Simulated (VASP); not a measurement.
# YTe (I4/mmm) in VASP: single point with PBEsol

Aim: the single point of YTe with PBEsol.

Program: VASP 6.6.1. These are calculated values, not measurements. Logs are shortened: lines on timing, memory, paths and dates and some standing lists are left out, and cuts for length are marked.

### Step 1. The cell of the first run

It takes space group I4/mmm (No. 139, tetragonal). The conventional cell has a = 4.482 Å, b = 4.482 Å, c = 6.583 Å, α = 90.00°, β = 90.00°, γ = 90.00°. Within 4.2 Å of Y (site symmetry 4/mmm) lie 6 Te at 3.17 to 3.29 Å. Within 4.2 Å of Te (site symmetry 4/mmm) lie 6 Y at 3.17 to 3.29 Å.

### Step 2. Single point, PBEsol (strain +0.040 along x and y, +0.080 along z)

INCAR

```
  ALGO = Normal
  EDIFF = 1E-6
  ENCUT = 520
  GGA = PS
  ISIF = 2
  ISMEAR = 0
  LASPH = True
  LCHARG = True
  LELF = True
  LREAL = False
  LVHAR = True
  LWAVE = False
  NBANDS = 16
  NELM = 80
  PREC = Accurate
  SIGMA = 0.15
```

KPOINTS

```
k-points
0
Gamma
  14 14 14
```

POSCAR

```
YTe
1.0
    0.0000000000      3.1694000000      3.2913000000
    3.1694000000      0.0000000000      3.2913000000
    3.1694000000      3.1694000000      0.0000000000
Y Te
1 1
Direct
    0.0000000000      0.0000000000      0.0000000000
    0.5000000000      0.5000000000      0.5000000000
```

Potentials or basis: VASP PAW PBE potentials, release 64 (Y_sv, Te).

Launch:

```
> cat potpaw_PBE.64/Y_sv/POTCAR potpaw_PBE.64/Te/POTCAR > POTCAR
> mpirun -np 1 vasp_std > vasp.out
```

OUTCAR:

```text
EDIFF = 1E-6
   ENCUT = 520
   GGA = PS
   ISIF = 2
   ISMEAR = 0
   LASPH = True
   LREAL = False
   NELM = 80
   PREC = Accurate

 ion  position               nearest neighbor table
   1  0.000  0.000  0.000-   2 3.17   2 3.17   2 3.17   2 3.17   2 3.29   2 3.29
   2  0.500  0.500  0.500-   1 3.17   1 3.17   1 3.17   1 3.17   1 3.29   1 3.29

  LATTYP: Found a body centered tetragonal cell.
 ALAT       =     4.4822084646
 C/A-ratio  =     1.4686063917

  Lattice vectors:

 A1 = (  -3.1694000000,   0.0000000000,   3.2913000000)
 A2 = (   3.1694000000,   0.0000000000,   3.2913000000)
 A3 = (   0.0000000000,   3.1694000000,  -3.2913000000)

Analysis of symmetry for initial positions (statically):
=====================================================================
 Subroutine PRICEL returns:
 Original cell was already a primitive cell.

 Routine SETGRP: Setting up the symmetry group for a
 body centered tetragonal supercell.

 Subroutine GETGRP returns: Found 16 space group operations
 (whereof 16 operations were pure point group operations)
 out of a pool of 16 trial point group operations.

The static configuration has the point symmetry D_4h.

Analysis of symmetry for dynamics (positions and initial velocities):
=====================================================================
 Subroutine PRICEL returns:
 Original cell was already a primitive cell.

 Routine SETGRP: Setting up the symmetry group for a
 body centered tetragonal supercell.

 Subroutine GETGRP returns: Found 16 space group operations
 (whereof 16 operations were pure point group operations)
 out of a pool of 16 trial point group operations.

The dynamic configuration has the point symmetry D_4h.

 Subroutine INISYM returns: Found 16 space group operations
 (whereof 16 operations are pure point group operations),
 and found     1 'primitive' translations

----------------------------------------------------------------------------------------

                                     Primitive cell

  volume of cell :      66.1229

  direct lattice vectors                    reciprocal lattice vectors
     0.000000000  3.169400000  3.291300000    -0.157758566  0.157758566  0.151915656
     3.169400000  0.000000000  3.291300000     0.157758566 -0.157758566  0.151915656
     3.169400000  3.169400000  0.000000000     0.157758566  0.157758566 -0.151915656

  length of vectors
     4.569217882  4.569217882  4.482208465     0.269914611  0.269914611  0.269914611

  position of ions in fractional coordinates (direct lattice)
     0.000000000  0.000000000  0.000000000
     0.500000000  0.500000000  0.500000000

  ion indices of the primitive-cell ions
   primitive index   ion index
                 1           1
                 2           2

----------------------------------------------------------------------------------------

 KPOINTS: k-points

Automatic generation of k-mesh.
 Grid dimensions read from file:
 generate k-points for:   14   14   14

 Generating k-lattice:

  Cartesian coordinates                     Fractional coordinates (reciprocal lattice)
    -0.011268469  0.011268469  0.010851118     0.071428571  0.000000000  0.000000000
     0.011268469 -0.011268469  0.010851118     0.000000000  0.071428571  0.000000000
     0.011268469  0.011268469 -0.010851118     0.000000000  0.000000000  0.071428571

  Length of vectors
     0.019279615  0.019279615  0.019279615

  Shift w.r.t. Gamma in fractional coordinates (k-lattice)
     0.000000000  0.000000000  0.000000000

 Subroutine IBZKPT returns following result:
 ===========================================

 Found    244 irreducible k-points:

 Following reciprocal coordinates:
            Coordinates               Weight
  0.000000  0.000000  0.000000      1.000000
  0.071429 -0.000000  0.000000      8.000000
  0.142857 -0.000000  0.000000      8.000000
  0.214286 -0.000000  0.000000      8.000000
  0.285714 -0.000000  0.000000      8.000000
  0.357143 -0.000000  0.000000      8.000000
[... 16 lines left out ...]
  0.214286  0.142857  0.000000      8.000000
  0.285714  0.142857  0.000000      8.000000
 [... further k-points ...]
   k-points           NKPTS =    244   k-points in BZ     NKDIM =    244   number of bands    NBANDS=     16
   number of dos      NEDOS =    301   number of ions     NIONS =      2
   total plane-waves  NPLWV =  46656
   dimension x,y,z NGX =    36 NGY =   36 NGZ =   36
   dimension x,y,z NGXF=    72 NGYF=   72 NGZF=   72
   ions per type =               1   1
   NGX,Y,Z   is equivalent  to a cutoff of  13.10, 13.10, 13.35 a.u.
   NGXF,Y,Z  is equivalent  to a cutoff of  26.20, 26.20, 26.70 a.u.
 SYSTEM =  unknown system
   PREC   = accura    normal or accurate (medium, high low for compatibility)
   ISTART =      0    job   : 0-new  1-cont  2-samecut
   ICHARG =      2    charge: 1-file 2-atom 10-const
   ISPIN  =      1    spin polarized calculation?
   LNONCOLLINEAR =      F non collinear calculations
   LSORBIT =      F    spin-orbit coupling
   LASPH  =      T    aspherical Exc in radial PAW
   ENCUT  =  520.0 eV  38.22 Ry    6.18 a.u.   8.50  8.50  8.33*2*pi/ulx,y,z
   NELM   =     80;   NELMIN=  2; NELMDL= -5     # of ELM steps
   EDIFF  = 0.1E-05   stopping-criterion for ELM
   LREAL  =      F    real-space projection
   EDIFFG = 0.1E-04   stopping-criterion for IOM
   NSW    =      0    number of steps for IOM
   IBRION =     -1    ionic relax: 0-MD 1-quasi-New 2-CG
   NFREE  =      0    steps in history (QN), initial steepest desc. (CG)
   ISIF   =      2    stress and relaxation
   ISYM   =      2    0-nonsym 1-usesym 2-fastsym
   POTIM  = 0.5000    time-step for ionic-motion
   TEBEG  =    0.0;   TEEND  =   0.0 temperature during run
   PSTRESS=    0.0 pullay stress
   NELECT =      17.0000    total number of electrons
   NUPDOWN=      -1.0000    fix difference up-down
   EMIN   =  10.00;   EMAX   =-10.00  energy-range for DOS
   EFERMI =   0.00;   METHOD = LEGACY
   ISMEAR =     0;   SIGMA  =   0.15  broadening in eV -4-tet -1-fermi 0-gaus
   EFERMI_NEDOS =   21; number of points for ismear=-14 and -15
   IALGO  =     38    algorithm
   IMIX   =      4    mixing-type and parameters
     AMIX     =   0.40;   BMIX     =  1.00
     AMIX_MAG =   1.60;   BMIX_MAG =  1.00
  volume/ion in A,a.u.               =      33.06       223.11
  Fermi-wavevector in a.u.,A,eV,Ry     =   1.040976  1.967159 14.743688  1.083631
  Thomas-Fermi vector in A             =   2.175576
   LORBIT       =      0    0 simple, 1 ext, 2 COOP (PROOUT), +10 PAW based schemes
   GGA     = PS    functional components
   LHFCALC =     F    Hartree Fock is set to
   AEXX    =    0.0000 exact exchange contribution
   IVDW    =     0    specifies the selected vdW correction
   LEPSILON=     F    determine dielectric tensor
   LRPA    =     F    only Hartree local field effects (RPA)
 non-spin polarized calculation
 Gauss-broadening in eV      SIGMA  =   0.15
  energy-cutoff  :      520.00
  volume of cell :       66.12
 maximum number of plane-waves:      1817
 NGX is ok and might be reduce to    36
   NGX = 17   NGY = 17   NGZ = 17

 number of electron      16.9999999 magnetization

 Free energy of the ion-electron system (eV)
  ---------------------------------------------------
  ext. energy  EPLUGINS =         0.00000000
  ---------------------------------------------------
  free energy    TOTEN  =       -12.80700175 eV

  energy without entropy =      -12.78945994  energy(sigma->0) =      -12.79823084

 E-fermi :   5.6428     XC(G=0):  -9.3799

 val. band max:        5.6369938914   @ k =   0.5000   0.2143   0.0000
 cond. band min:       5.6643034637   @ k =   0.2143  -0.0000   0.0000
 fundamental gap:      0.0273095723
 Fermi energy:         5.6427823733

 k-point     1 :       0.0000    0.0000    0.0000
  band No.  band energies     occupation
      1     -38.5229      2.00000
      2     -18.5020      2.00000
      3     -18.4863      2.00000
      4     -18.4863      2.00000
      5      -7.1114      2.00000
      6       3.3110      2.00000
[... 8 lines left out ...]
     15      10.8376      0.00000
     16      14.2379      0.00000

 k-point     2 :       0.0714   -0.0000    0.0000
  band No.  band energies     occupation
      1     -38.5228      2.00000
      2     -18.5032      2.00000
      3     -18.4888      2.00000
      4     -18.4864      2.00000
      5      -7.0786      2.00000
      6       2.9605      2.00000
[... 8 lines left out ...]
     15      10.9728      0.00000
     16      13.5615      0.00000

 k-point     3 :       0.1429   -0.0000    0.0000
  band No.  band energies     occupation
      1     -38.5224      2.00000
      2     -18.5085      2.00000
      3     -18.4940      2.00000
      4     -18.4866      2.00000
      5      -6.9843      2.00000
      6       2.2467      2.00000
[... 8 lines left out ...]
     15      11.2571      0.00000
     16      12.7438      0.00000

 k-point     4 :       0.2143   -0.0000    0.0000
  band No.  band energies     occupation
      1     -38.5219      2.00000
      2     -18.5197      2.00000
      3     -18.4978      2.00000
      4     -18.4868      2.00000
      5      -6.8412      2.00000
      6       1.4948      2.00000
[... 8 lines left out ...]
     15      11.1343      0.00000
     16      12.3375      0.00000
[... 324 lines left out ...]
 k-point    22 :       0.1429    0.1429    0.0000
  band No.  band energies     occupation
      1     -38.5223      2.00000
      2     -18.5121      2.00000
      3     -18.4898      2.00000
      4     -18.4898      2.00000
      5      -6.9718      2.00000
      6       1.9794      2.00000
[... 8 lines left out ...]
     15      11.4779      0.00000
     16      12.0251      0.00000

 k-point    23 :       0.2143    0.1429    0.0000
  band No.  band energies     occupation
      1     -38.5219      2.00000
      2     -18.5185      2.00000
      3     -18.4926      2.00000
      4     -18.4913      2.00000
      5      -6.8839      2.00000
      6       1.5661      2.00000
[... 8 lines left out ...]
     15      11.1537      0.00000
     16      11.7707      0.00000

 k-point    24 :       0.2857    0.1429    0.0000
  band No.  band energies     occupation
      1     -38.5214      2.00000
      2     -18.5277      2.00000
      3     -18.4966      2.00000
      4     -18.4923      2.00000
      5      -6.7561      2.00000
      6       1.1277      2.00000
[... 8 lines left out ...]
     15      10.3225      0.00000
     16      11.8434      0.00000

 [... further k-points ...]
[... 5 lines left out ...]
  --------------------------------------------------------------------------------------
  -------------------------------------------------------------------------------------
  Total       -2.8030872     -2.8030872     -3.7816202      0.0000000      0.0000000     -0.0000000
  in kB      -67.9196785    -67.9196785    -91.6298386      0.0000000      0.0000000     -0.0000000
  external PRESSURE =     -75.8230652 kB  Pullay stress =       0.0000000 kB

 VOLUME and BASIS-vectors are now :
 -----------------------------------------------------------------------------
  energy-cutoff  :      520.00
  volume of cell :       66.12
      direct lattice vectors                 reciprocal lattice vectors
     0.000000000  3.169400000  3.291300000    -0.157758566  0.157758566  0.151915656
     3.169400000  0.000000000  3.291300000     0.157758566 -0.157758566  0.151915656
     3.169400000  3.169400000  0.000000000     0.157758566  0.157758566 -0.151915656

 POSITION                                       TOTAL-FORCE (eV/Angst)
 -----------------------------------------------------------------------------------
      0.00000      0.00000      0.00000         0.000000     -0.000000      0.000000
      3.16940      3.16940      3.29130         0.000000      0.000000      0.000000
 -----------------------------------------------------------------------------------
    total drift:                                0.000000      0.000000      0.000000

  FREE ENERGIE OF THE ION-ELECTRON SYSTEM (eV)
  ---------------------------------------------------
  free  energy   TOTEN  =       -12.8070017517 eV

  energy  without entropy=      -12.7894599363  energy(sigma->0) =      -12.79823084
```

Run time: 6.5 min. Hardware: 1 thread of Intel Xeon 8259CL, shared host; peak memory 0.45 GiB.

What came out:

| Property | Result |
| --- | --- |
| Free energy | -12.8070 eV |
| Pressure | -7.6 GPa |
| Band gap on the k mesh | zero (an odd number of electrons rules out a gap without spin polarisation) |

Caveat: the cell differs from its parent crystal (strain +0.040 along x and y, +0.080 along z); the cell stands under tension; the PAW data sets were made with another functional, which shifts forces and pressure a little; spin-orbit coupling is left out, which moves the levels of the heavy elements.

The gap in the log of VASP goes by the Fermi energy; the results here count the filled bands.